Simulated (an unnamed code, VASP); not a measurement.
# VSe2 in two plane-wave programs

One calculation is typed for both programs; each brings its own data sets and cutoff. How far apart do they land?

Calculated with the unnamed code; plane waves, with VASP 6.6.1 beside it; single point at PBE, single point at RPBE and single point at r2SCAN.

The database entry behind the starting cell differs from later determinations by our own check (c about 0.5 % long), so it need not match the best structure at ambient conditions.

**1. Starting point**

The cell holds 6 atoms: 4 Se and 2 V. Cell: a = 3.355 Å, b = 3.355 Å, c = 24.201 Å, α = 90.0°, β = 90.0°, γ = 120.0°. It derives from VSe2. The (0 0 1) slab of VSe2, cut from the database cell (so at first; earlier steps may have moved the atoms). Vacuum lies along c.

Structure file:

```xyz
6
Lattice="3.3550 0.0000 0.0000 -1.6775 2.9055 0.0000 0.0000 0.0000 24.2010" Properties=species:S:1:pos:R:3
Se    1.6775    0.9685    7.5000
Se    0.0000    1.9370   10.5670
Se    1.6775    0.9685   13.6340
Se    0.0000    1.9370   16.7010
V     0.0000    0.0000    9.0335
V     0.0000    0.0000   15.1675
```

**2. VASP: single point, PBE**

A single point gives forces, pressure and levels at one fixed geometry, so differences don't come from the geometry; what else differs is listed under the comparison.

Lines of VASP's logs that name or quote its potential files are left out.

File INCAR:

```
SYSTEM = VSe2
PREC = Normal
ENCUT = 350
EDIFF = 1E-06
NELM = 120
ISMEAR = 0
SIGMA = 0.05
LREAL = .FALSE.
ALGO = Normal
GGA = PE
NBANDS = 29
ISPIN = 2
MAGMOM = 0 0 0 0 2 2
LASPH = .TRUE.
LMAXMIX = 4
LORBIT = 11
LWAVE = .FALSE.
LCHARG = .FALSE.
KPAR = 4
IDIPOL = 3
LDIPOL = .TRUE.
DIPOL = 0.5 0.5 0.5
LVHAR = .TRUE.
LVACPOTAV = .TRUE.
```

File POSCAR:

```
VSe2
1.0
    3.3550020656      0.0000000000      0.0000000000
   -1.6775010328      2.9055170186      0.0000000000
    0.0000000000      0.0000000000     24.2010000000
Se V
4 2
Direct
    0.6666666700      0.3333333300      0.3099045500
    0.3333333300      0.6666666700      0.4366348500
    0.6666666700      0.3333333300      0.5633651500
    0.3333333300      0.6666666700      0.6900954500
    0.0000000000      0.0000000000      0.3732697000
    0.0000000000      0.0000000000      0.6267303000
```

File KPOINTS:

```
Automatic mesh
0
Gamma
9 9 1
0 0 0
```

Potentials, in the order of the species: Se and V (PBE family, release 64).

On the command line:

```console
$ mpirun -np 4 vasp_std
```

Numbers of over 12 decimals in the logs are rounded to 6 here.

The program printed:

```text
[banner, memory and clock lines left out]
running    4 mpi-ranks, on    1 nodes
 distrk:  each k-point on    1 cores,    4 groups
 distr:  one band on    1 cores,    1 groups

 POSCAR found type information on POSCAR SeV
 POSCAR found :  2 types and       6 ions
 LDA part: xc-table for (Slater+PW92), standard interpolation
 POSCAR, INCAR and KPOINTS ok, starting setup
 FFT: planning ... GRIDC
 FFT: planning ... GRID_SOFT
 FFT: planning ... GRID
 WAVECAR not read
 entering main loop
       N       E                     dE             d eps       ncg     rms          rms(c)
DAV:   1     0.266023965895E+03    0.26602E+03   -0.92985E+03  1392   0.716E+02
DAV:   2     0.868391567998E+01   -0.25734E+03   -0.23748E+03  1437   0.199E+02
DAV:   3    -0.387071138034E+02   -0.47391E+02   -0.44733E+02  2014   0.951E+01
DAV:   4    -0.411524804055E+02   -0.24454E+01   -0.24167E+01  1893   0.261E+01
DAV:   5    -0.412110791239E+02   -0.58599E-01   -0.58554E-01  1856   0.420E+00    0.238E+01
DAV:   6    -0.457567197411E+02   -0.45456E+01   -0.28591E+01  2074   0.739E+01    0.310E+01
DAV:   7    -0.382933688689E+02    0.74634E+01   -0.60516E+01  1896   0.115E+02    0.136E+01
DAV:   8    -0.360102113909E+02    0.22832E+01   -0.77267E+00  2044   0.170E+01    0.725E+00
DAV:   9    -0.353459671048E+02    0.66424E+00   -0.53572E-01  2182   0.803E+00    0.429E+00
DAV:  10    -0.353042464036E+02    0.41721E-01   -0.12806E-01  2178   0.394E+00    0.284E+00
DAV:  11    -0.355281543869E+02   -0.22391E+00   -0.46400E-01  1914   0.831E+00    0.186E+00
DAV:  12    -0.356049823759E+02   -0.76828E-01   -0.39288E-02  2144   0.169E+00    0.136E+00
DAV:  13    -0.356813678318E+02   -0.76385E-01   -0.16007E-02  1813   0.682E-01    0.108E+00
DAV:  14    -0.358163796172E+02   -0.13501E+00   -0.60785E-02  1903   0.188E+00    0.557E-01
[...]
DAV:  23    -0.359448582246E+02   -0.88862E-04   -0.12052E-05  1575   0.146E-02    0.413E-03
DAV:  24    -0.359449119252E+02   -0.53701E-04   -0.64120E-06  1416   0.690E-03    0.401E-03
DAV:  25    -0.359449625377E+02   -0.50612E-04   -0.38304E-06  1378   0.140E-02    0.225E-03
DAV:  26    -0.359449780603E+02   -0.15523E-04   -0.11570E-06  1361   0.901E-03    0.122E-03
DAV:  27    -0.359449885253E+02   -0.10465E-04   -0.57696E-07  1170   0.548E-03    0.137E-03
DAV:  28    -0.359449939603E+02   -0.54350E-05   -0.38116E-07  1137   0.392E-03    0.511E-04
DAV:  29    -0.359449964774E+02   -0.25172E-05   -0.96638E-08  1030   0.254E-03    0.446E-04
DAV:  30    -0.359449971807E+02   -0.70327E-06   -0.39363E-08   934   0.155E-03
|                                                                             |
|           W    W    AA    RRRRR   N    N  II  N    N   GGGG   !!!           |
|           W    W   A  A   R    R  NN   N  II  NN   N  G    G  !!!           |
|           W    W  A    A  R    R  N N  N  II  N N  N  G       !!!           |
|           W WW W  AAAAAA  RRRRR   N  N N  II  N  N N  G  GGG   !            |
|           WW  WW  A    A  R   R   N   NN  II  N   NN  G    G                |
|           W    W  A    A  R    R  N    N  II  N    N   GGGG   !!!           |
|                                                                             |
|     Did not find any points to average over, which means that no vacuum     |
|     field-free region was found. Please increase the size of  your cell     |
|     in the dimension of the dipole correction to obtain accurate            |
|     workfunction values.                                                    |
|                                                                             |

   1 F= -.35944997E+02 E0= -.35943726E+02  d E =-.254141E-02  mag=     1.4855
```

OUTCAR, selected parts (step 2):

```text
ion  position               nearest neighbor table
   1  0.667  0.333  0.310-   5 2.47   5 2.47   5 2.47
   2  0.333  0.667  0.437-   5 2.47   5 2.47   5 2.47
   3  0.667  0.333  0.563-   6 2.47   6 2.47   6 2.47
   4  0.333  0.667  0.690-   6 2.47   6 2.47   6 2.47
   5  0.000  0.000  0.373-   2 2.47   1 2.47   2 2.47   1 2.47   2 2.47   1 2.47
   6  0.000  0.000  0.627-   3 2.47   4 2.47   3 2.47   4 2.47   3 2.47   4 2.47

  LATTYP: Found a hexagonal cell.
 ALAT       =     3.3550020656
 C/A-ratio  =     7.2134083756

 Subroutine GETGRP returns: Found 12 space group operations
 (whereof 12 operations were pure point group operations)

The static configuration has the point symmetry D_3d.

 Found     12 irreducible k-points:

   k-points           NKPTS =     12   k-points in BZ     NKDIM =     12   number of bands    NBANDS=     29

   dimension x,y,z NGX =    16 NGY =   16 NGZ =  112
   dimension x,y,z NGXF=    32 NGYF=   32 NGZF=  224

   ENCUT  =  350.0 eV  25.72 Ry    5.07 a.u.   5.12  5.12 36.92*2*pi/ulx,y,z

   NELECT =      34.0000    total number of electrons

 k-points in reciprocal lattice and weights: Automatic mesh
   0.00000000  0.00000000  0.00000000       0.012
   0.11111111 -0.00000000  0.00000000       0.074
   0.22222222  0.00000000  0.00000000       0.074
   0.33333333 -0.00000000  0.00000000       0.074
   0.44444444  0.00000000  0.00000000       0.074
   0.11111111  0.11111111  0.00000000       0.074
   0.22222222  0.11111111  0.00000000       0.148
   0.33333333  0.11111111  0.00000000       0.148
   0.44444444  0.11111111  0.00000000       0.074
   0.22222222  0.22222222  0.00000000       0.074
   0.33333333  0.22222222  0.00000000       0.148
   0.33333333  0.33333333  0.00000000       0.025

 dipolmoment           0.000000      0.000000     -0.000000 electrons x Angstroem

 average (electrostatic) potential at core
       1 -58.5003       2 -58.5642       3 -58.5642       4 -58.5003       5 -46.6510
       6 -46.6510

 E-fermi :  -0.1200

 spin component 1
 k-point     1 :       0.0000    0.0000    0.0000
  band No.  band energies     occupation
    ...
     13      -0.6914      1.00000
     14      -0.6914      1.00000
     15      -0.6882      1.00000
     16      -0.6882      1.00000
     17      -0.4763      1.00000
     18       0.0017      0.00029
     19       0.6151      0.00000
     20       0.6151      0.00000
     21       0.6992      0.00000
     22       0.6992      0.00000
    ...

 k-point     2 :       0.1111   -0.0000    0.0000
  band No.  band energies     occupation
    ...
     14      -1.0714      1.00000
     15      -0.9756      1.00000
     16      -0.9523      1.00000
     17      -0.5709      1.00000
     18      -0.3581      1.00000
     19       0.4542      0.00000
     20       0.7381      0.00000
     21       0.7443      0.00000
     22       0.8272      0.00000
     23       2.3792      0.00000
    ...

 k-point     3 :       0.2222    0.0000    0.0000
  band No.  band energies     occupation
    ...
     14      -1.3649      1.00000
     15      -1.3143      1.00000
     16      -1.1782      1.00000
     17      -0.7882      1.00000
     18      -0.6426      1.00000
     19       0.4012      0.00000
     20       0.7096      0.00000
     21       0.7133      0.00000
     22       0.8087      0.00000
     23       1.7124      0.00000
    ...

 k-point     4 :       0.3333   -0.0000    0.0000
  band No.  band energies     occupation
    ...
     14      -1.7644      1.00000
     15      -1.4295      1.00000
     16      -1.3409      1.00000
     17      -1.0646      1.00000
     18      -0.8999      1.00000
     19       0.4300      0.00000
     20       0.4858      0.00000
     21       0.4991      0.00000
     22       0.7145      0.00000
     23       2.0610      0.00000
    ...

 k-point     5 :       0.4444    0.0000    0.0000
  band No.  band energies     occupation
    ...
     14      -2.1019      1.00000
     15      -1.3183      1.00000
     16      -1.1880      1.00000
     17      -1.1773      1.00000
     18      -1.0201      1.00000
     19       0.1936      0.00000
     20       0.2058      0.00000
     21       0.6012      0.00000
     22       0.6721      0.00000
     23       2.5739      0.00000
    ...

 k-point     6 :       0.1111    0.1111    0.0000
  band No.  band energies     occupation
    ...
     14      -1.7059      1.00000
     15      -1.4167      1.00000
     16      -0.9725      1.00000
     17      -0.5783      1.00000
     18      -0.4408      1.00000
     19       0.4558      0.00000
     20       0.6088      0.00000
     21       0.6521      0.00000
     22       0.8429      0.00000
     23       2.0631      0.00000
    ...

  Total        1.0427153      1.0427153      3.0181941     -0.0000000     -0.0000000      0.0000000
  in kB        7.0815255      7.0815255     20.4978458     -0.0000000     -0.0000000      0.0000000
  external PRESSURE =      11.5536323 kB  Pullay stress =       0.0000000 kB

  energy-cutoff  :      350.00
  volume of cell :      235.91
      direct lattice vectors                 reciprocal lattice vectors
     3.355002066  0.000000000  0.000000000     0.298062410  0.172086412  0.000000000
    -1.677501033  2.905517019  0.000000000     0.000000000  0.344172825  0.000000000
     0.000000000  0.000000000 24.201000000     0.000000000  0.000000000  0.041320607

 POSITION                                       TOTAL-FORCE (eV/Angst)
 -----------------------------------------------------------------------------------
      1.67750      0.96851      7.50000        -0.000000      0.000000     -0.484398
     -0.00000      1.93701     10.56700         0.000000      0.000000      0.311220
      1.67750      0.96851     13.63400        -0.000000      0.000000     -0.311220
     -0.00000      1.93701     16.70100         0.000000     -0.000000      0.484398
      0.00000      0.00000      9.03350         0.000000      0.000000      0.075262
      0.00000      0.00000     15.16750         0.000000     -0.000000     -0.075262
 -----------------------------------------------------------------------------------
    total drift:                                0.000000      0.000000     -0.000000

  FREE ENERGIE OF THE ION-ELECTRON SYSTEM (eV)
  ---------------------------------------------------
  free  energy   TOTEN  =       -35.9449971807 eV

  energy  without entropy=      -35.9424557691  energy(sigma->0) =      -35.94372647

 vacuum level on the upper side and lower side of the slab         4.912         4.912

 total charge
# of ion       s       p       d       tot
------------------------------------------
    1        1.480   2.327   0.048   3.856
    2        1.482   2.324   0.050   3.856
    3        1.482   2.324   0.050   3.856
    4        1.480   2.327   0.048   3.856
    5        0.439   0.688   3.506   4.633
    6        0.439   0.688   3.506   4.633
--------------------------------------------------
tot          6.803  10.677   7.209  24.689

 magnetization (x)
# of ion       s       p       d       tot
------------------------------------------
    1       -0.001  -0.052   0.004  -0.050
    2       -0.001  -0.052   0.005  -0.048
    3       -0.001  -0.052   0.005  -0.048
    4       -0.001  -0.052   0.004  -0.050
    5        0.013   0.008   0.797   0.817
    6        0.013   0.008   0.797   0.817
--------------------------------------------------
tot          0.021  -0.194   1.611   1.439

[... 6 further parts left out ...]
```

The data set V keeps the semicore shell frozen, which is cheaper and a little less accurate.

(Continued in part 2 of 3.)

[Lines on the potential files, build, host, timing and source positions are cut from VASP's logs without a mark.]

[Logs are printed without paths, hosts, clocks, repeated set-up lines and the standing remarks that a program may print on its own settings, such as how far it seeks lower states.]

[Hosts, paths, dates, database ids (printed as entryN), source tags and the programs' standing remarks are cut or masked in the printed files.]
